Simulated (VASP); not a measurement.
# Ca3GeN (Pm-3m) in VASP: single point with PBEsol

Aim: the single point of Ca3GeN with PBEsol.

Everything below comes from runs of VASP 6.6.1. Logs are shortened: lines on timing, memory, paths and dates and some standing lists are left out, and cuts for length are marked.

## (1) Starting point

Symmetry: Pm-3m, No. 221, cubic system. Conventional cell: a = 4.757 Å, b = 4.757 Å, c = 4.757 Å, α = 90.00°, β = 90.00°, γ = 90.00°. Ca (site symmetry 4/mmm) has 2 N at 2.38 Å as nearest neighbours. Ge (site symmetry m-3m) has 12 Ca at 3.36 Å as nearest neighbours. N (site symmetry m-3m) is surrounded by 6 Ca at 2.38 Å.

## (2) Single point, PBEsol

Contents of INCAR:

```
PREC = Accurate
ENCUT = 520
EDIFF = 1E-6
ISMEAR = 0
SIGMA = 0.15
LREAL = False
LASPH = True
NELM = 100
ALGO = Normal
ISIF = 2
LWAVE = False
LCHARG = False
GGA = PS
NBANDS = 32
```

Contents of KPOINTS:

```
regular mesh
0
Gamma
  10 10 10
```

Contents of POSCAR:

```
Ca3GeN
1.0
    4.7573000000      0.0000000000      0.0000000000
    0.0000000000      4.7573000000      0.0000000000
    0.0000000000      0.0000000000      4.7573000000
Ca Ge N
3 1 1
Direct
    0.0000000000      0.5000000000      0.5000000000
    0.5000000000      0.0000000000      0.5000000000
    0.5000000000      0.5000000000      0.0000000000
    0.0000000000      0.0000000000      0.0000000000
    0.5000000000      0.5000000000      0.5000000000
```

Potentials or basis: VASP PAW PBE potentials, release 64 (Ca_sv, Ge_d, N).

On the command line:

```sh
$ cat potpaw_PBE.64/Ca_sv/POTCAR potpaw_PBE.64/Ge_d/POTCAR potpaw_PBE.64/N/POTCAR > POTCAR
$ mpirun -np 1 vasp_std > vasp.out
```

OUTCAR:

```text
PREC = Accurate
   ENCUT = 520
   EDIFF = 1E-6
   ISMEAR = 0
   LREAL = False
   LASPH = True
   NELM = 100
   ISIF = 2
   GGA = PS

 ion  position               nearest neighbor table
   1  0.000  0.500  0.500-   5 2.38   5 2.38
   2  0.500  0.000  0.500-   5 2.38   5 2.38
   3  0.500  0.500  0.000-   5 2.38   5 2.38
   4  0.000  0.000  0.000-
   5  0.500  0.500  0.500-   1 2.38   2 2.38   3 2.38   3 2.38   2 2.38   1 2.38

  LATTYP: Found a simple cubic cell.
 ALAT       =     4.7573000000

  Lattice vectors:

 A1 = (   4.7573000000,   0.0000000000,   0.0000000000)
 A2 = (   0.0000000000,   4.7573000000,   0.0000000000)
 A3 = (   0.0000000000,   0.0000000000,   4.7573000000)

Analysis of symmetry for initial positions (statically):
=====================================================================
 Subroutine PRICEL returns:
 Original cell was already a primitive cell.

 Routine SETGRP: Setting up the symmetry group for a
 simple cubic supercell.

 Subroutine GETGRP returns: Found 48 space group operations
 (whereof 48 operations were pure point group operations)
 out of a pool of 48 trial point group operations.

The static configuration has the point symmetry O_h .

Analysis of symmetry for dynamics (positions and initial velocities):
=====================================================================
 Subroutine PRICEL returns:
 Original cell was already a primitive cell.

 Routine SETGRP: Setting up the symmetry group for a
 simple cubic supercell.

 Subroutine GETGRP returns: Found 48 space group operations
 (whereof 48 operations were pure point group operations)
 out of a pool of 48 trial point group operations.

The dynamic configuration has the point symmetry O_h .

 Subroutine INISYM returns: Found 48 space group operations
 (whereof 48 operations are pure point group operations),
 and found     1 'primitive' translations

----------------------------------------------------------------------------------------

                                     Primitive cell

  volume of cell :     107.6668

  direct lattice vectors                    reciprocal lattice vectors
     4.757300000  0.000000000  0.000000000     0.210203267  0.000000000  0.000000000
     0.000000000  4.757300000  0.000000000     0.000000000  0.210203267  0.000000000
[... 85 lines left out ...]
   ISPIN  =      1    spin polarized calculation?
   LNONCOLLINEAR =      F non collinear calculations
   LSORBIT =      F    spin-orbit coupling
   LASPH  =      T    aspherical Exc in radial PAW
   ENCUT  =  520.0 eV  38.22 Ry    6.18 a.u.   8.85  8.85  8.85*2*pi/ulx,y,z
   NELM   =    100;   NELMIN=  2; NELMDL= -5     # of ELM steps
   EDIFF  = 0.1E-05   stopping-criterion for ELM
   LREAL  =      F    real-space projection
   EDIFFG = 0.1E-04   stopping-criterion for IOM
   NSW    =      0    number of steps for IOM
   IBRION =     -1    ionic relax: 0-MD 1-quasi-New 2-CG
   NFREE  =      0    steps in history (QN), initial steepest desc. (CG)
   ISIF   =      2    stress and relaxation
   ISYM   =      2    0-nonsym 1-usesym 2-fastsym
   POTIM  = 0.5000    time-step for ionic-motion
   TEBEG  =    0.0;   TEEND  =   0.0 temperature during run
   PSTRESS=    0.0 pullay stress
   NELECT =      49.0000    total number of electrons
   NUPDOWN=      -1.0000    fix difference up-down
   EMIN   =  10.00;   EMAX   =-10.00  energy-range for DOS
   EFERMI =   0.00;   METHOD = LEGACY
   ISMEAR =     0;   SIGMA  =   0.15  broadening in eV -4-tet -1-fermi 0-gaus
   EFERMI_NEDOS =   21; number of points for ismear=-14 and -15
   IALGO  =     38    algorithm
   IMIX   =      4    mixing-type and parameters
     AMIX     =   0.40;   BMIX     =  1.00
     AMIX_MAG =   1.60;   BMIX_MAG =  1.00
  volume/ion in A,a.u.               =      21.53       145.31
  Fermi-wavevector in a.u.,A,eV,Ry     =   1.259253  2.379643 21.575004  1.585718
  Thomas-Fermi vector in A             =   2.392822
   LORBIT       =      0    0 simple, 1 ext, 2 COOP (PROOUT), +10 PAW based schemes
   GGA     = PS    functional components
   LHFCALC =     F    Hartree Fock is set to
   AEXX    =    0.0000 exact exchange contribution
   IVDW    =     0    specifies the selected vdW correction
   LEPSILON=     F    determine dielectric tensor
   LRPA    =     F    only Hartree local field effects (RPA)
 non-spin polarized calculation
 Gauss-broadening in eV      SIGMA  =   0.15
  energy-cutoff  :      520.00
  volume of cell :      107.67
 maximum number of plane-waves:      2945
 NGX is ok and might be reduce to    36
   NGX = 17   NGY = 17   NGZ = 17

 number of electron      48.9999991 magnetization

 Free energy of the ion-electron system (eV)
  ---------------------------------------------------
  ext. energy  EPLUGINS =         0.00000000
  ---------------------------------------------------
  free energy    TOTEN  =       -23.93768930 eV

  energy without entropy =      -23.89335324  energy(sigma->0) =      -23.91552127

 E-fermi :   3.1192     XC(G=0):  -9.8095

 val. band max:        3.0867251730   @ k =   0.1000   0.1000   0.1000
 cond. band min:       3.1194338528   @ k =   0.2000   0.2000   0.0000
 fundamental gap:      0.0327086798
 Fermi energy:         3.1192181621

 k-point     1 :       0.0000    0.0000    0.0000
  band No.  band energies     occupation
      1     -36.3809      2.00000
      2     -36.2755      2.00000
      3     -36.2755      2.00000
      4     -19.9853      2.00000
      5     -19.9853      2.00000
      6     -19.9853      2.00000
[... 829 lines left out ...]
     31       7.3613      0.00000
     32       8.0679      0.00000

 [... further k-points ...]
[... 5 lines left out ...]
  --------------------------------------------------------------------------------------
  -------------------------------------------------------------------------------------
  Total        0.0822721      0.0822721      0.0822721      0.0000000      0.0000000     -0.0000000
  in kB        1.2242829      1.2242829      1.2242829      0.0000000      0.0000000     -0.0000000
  external PRESSURE =       1.2242829 kB  Pullay stress =       0.0000000 kB

 VOLUME and BASIS-vectors are now :
 -----------------------------------------------------------------------------
  energy-cutoff  :      520.00
  volume of cell :      107.67
      direct lattice vectors                 reciprocal lattice vectors
     4.757300000  0.000000000  0.000000000     0.210203267  0.000000000  0.000000000
     0.000000000  4.757300000  0.000000000     0.000000000  0.210203267  0.000000000
     0.000000000  0.000000000  4.757300000     0.000000000  0.000000000  0.210203267

 POSITION                                       TOTAL-FORCE (eV/Angst)
 -----------------------------------------------------------------------------------
      0.00000      2.37865      2.37865         0.000000      0.000000      0.000000
      2.37865      0.00000      2.37865         0.000000      0.000000      0.000000
      2.37865      2.37865      0.00000         0.000000      0.000000      0.000000
      0.00000      0.00000      0.00000         0.000000      0.000000      0.000000
      2.37865      2.37865      2.37865         0.000000      0.000000      0.000000
 -----------------------------------------------------------------------------------
    total drift:                                0.000000      0.000000      0.000000

  FREE ENERGIE OF THE ION-ELECTRON SYSTEM (eV)
  ---------------------------------------------------
  free  energy   TOTEN  =       -23.9376893047 eV

  energy  without entropy=      -23.8933532377  energy(sigma->0) =      -23.91552127
```

OSZICAR:

```text
N       E                     dE             d eps       ncg     rms          rms(c)
DAV:   1     0.533300635581E+03    0.53330E+03   -0.23599E+04  4088   0.237E+03
DAV:   2     0.445571491633E+02   -0.48874E+03   -0.47183E+03  3640   0.695E+02
DAV:   3    -0.234852315512E+02   -0.68042E+02   -0.66809E+02  5336   0.168E+02
DAV:   4    -0.281672364993E+02   -0.46820E+01   -0.46560E+01  4920   0.477E+01
DAV:   5    -0.284549128341E+02   -0.28768E+00   -0.28744E+00  6376   0.951E+00    0.116E+01
DAV:   6    -0.242909148509E+02    0.41640E+01   -0.27017E+01  4392   0.174E+01    0.597E+00
DAV:   7    -0.240591687042E+02    0.23175E+00   -0.27329E+00  4456   0.620E+00    0.285E+00
DAV:   8    -0.239448373653E+02    0.11433E+00   -0.66029E-01  4480   0.419E+00    0.658E-01
DAV:   9    -0.239396522141E+02    0.51852E-02   -0.72091E-02  5336   0.130E+00    0.440E-01
DAV:  10    -0.239390026685E+02    0.64955E-03   -0.36206E-02  4960   0.882E-01    0.183E-01
DAV:  11    -0.239376373173E+02    0.13654E-02   -0.99476E-03  4512   0.611E-01    0.100E-01
DAV:  12    -0.239377141556E+02   -0.76838E-04   -0.77610E-04  5336   0.165E-01    0.228E-02
DAV:  13    -0.239376907727E+02    0.23383E-04   -0.19551E-04  4960   0.888E-02    0.921E-03
DAV:  14    -0.239376890861E+02    0.16866E-05   -0.16818E-05  3944   0.240E-02    0.339E-03
DAV:  15    -0.239376893047E+02   -0.21855E-06   -0.13038E-06  3456   0.691E-03
   1 F= -.23937689E+02 E0= -.23915521E+02  d E =-.443361E-01
```

stdout:

```text
POSCAR found type information on POSCAR CaGeN
 POSCAR found :  3 types and       5 ions
 scaLAPACK will be used
 -----------------------------------------------------------------------------
|                                                                             |
|                                                                             |
|     You enforced a specific xc type in the INCAR file but a different       |
|     I HOPE YOU KNOW WHAT YOU ARE DOING!                                     |
|                                                                             |
 -----------------------------------------------------------------------------

 LDA part: xc-table for (Slater+PW92), standard interpolation
 POSCAR, INCAR and KPOINTS ok, starting setup
 FFT: planning ... GRIDC
 FFT: planning ... GRID_SOFT
 FFT: planning ... GRID
 WAVECAR not read
 entering main loop
```

It took 2.4 min on 1 thread of Intel Xeon Platinum 8259CL at 2.50GHz (Skylake/Cascade Lake), shared host; peak memory 0.32 GiB.

Results:

```yaml
Free_energy: -23.9377 eV
Pressure: 0.1 GPa
Band_gap_on_the_k_mesh: none (metal or under the smearing width)
```

Caveat: the PAW data sets were made with another functional, which shifts forces and pressure a little.
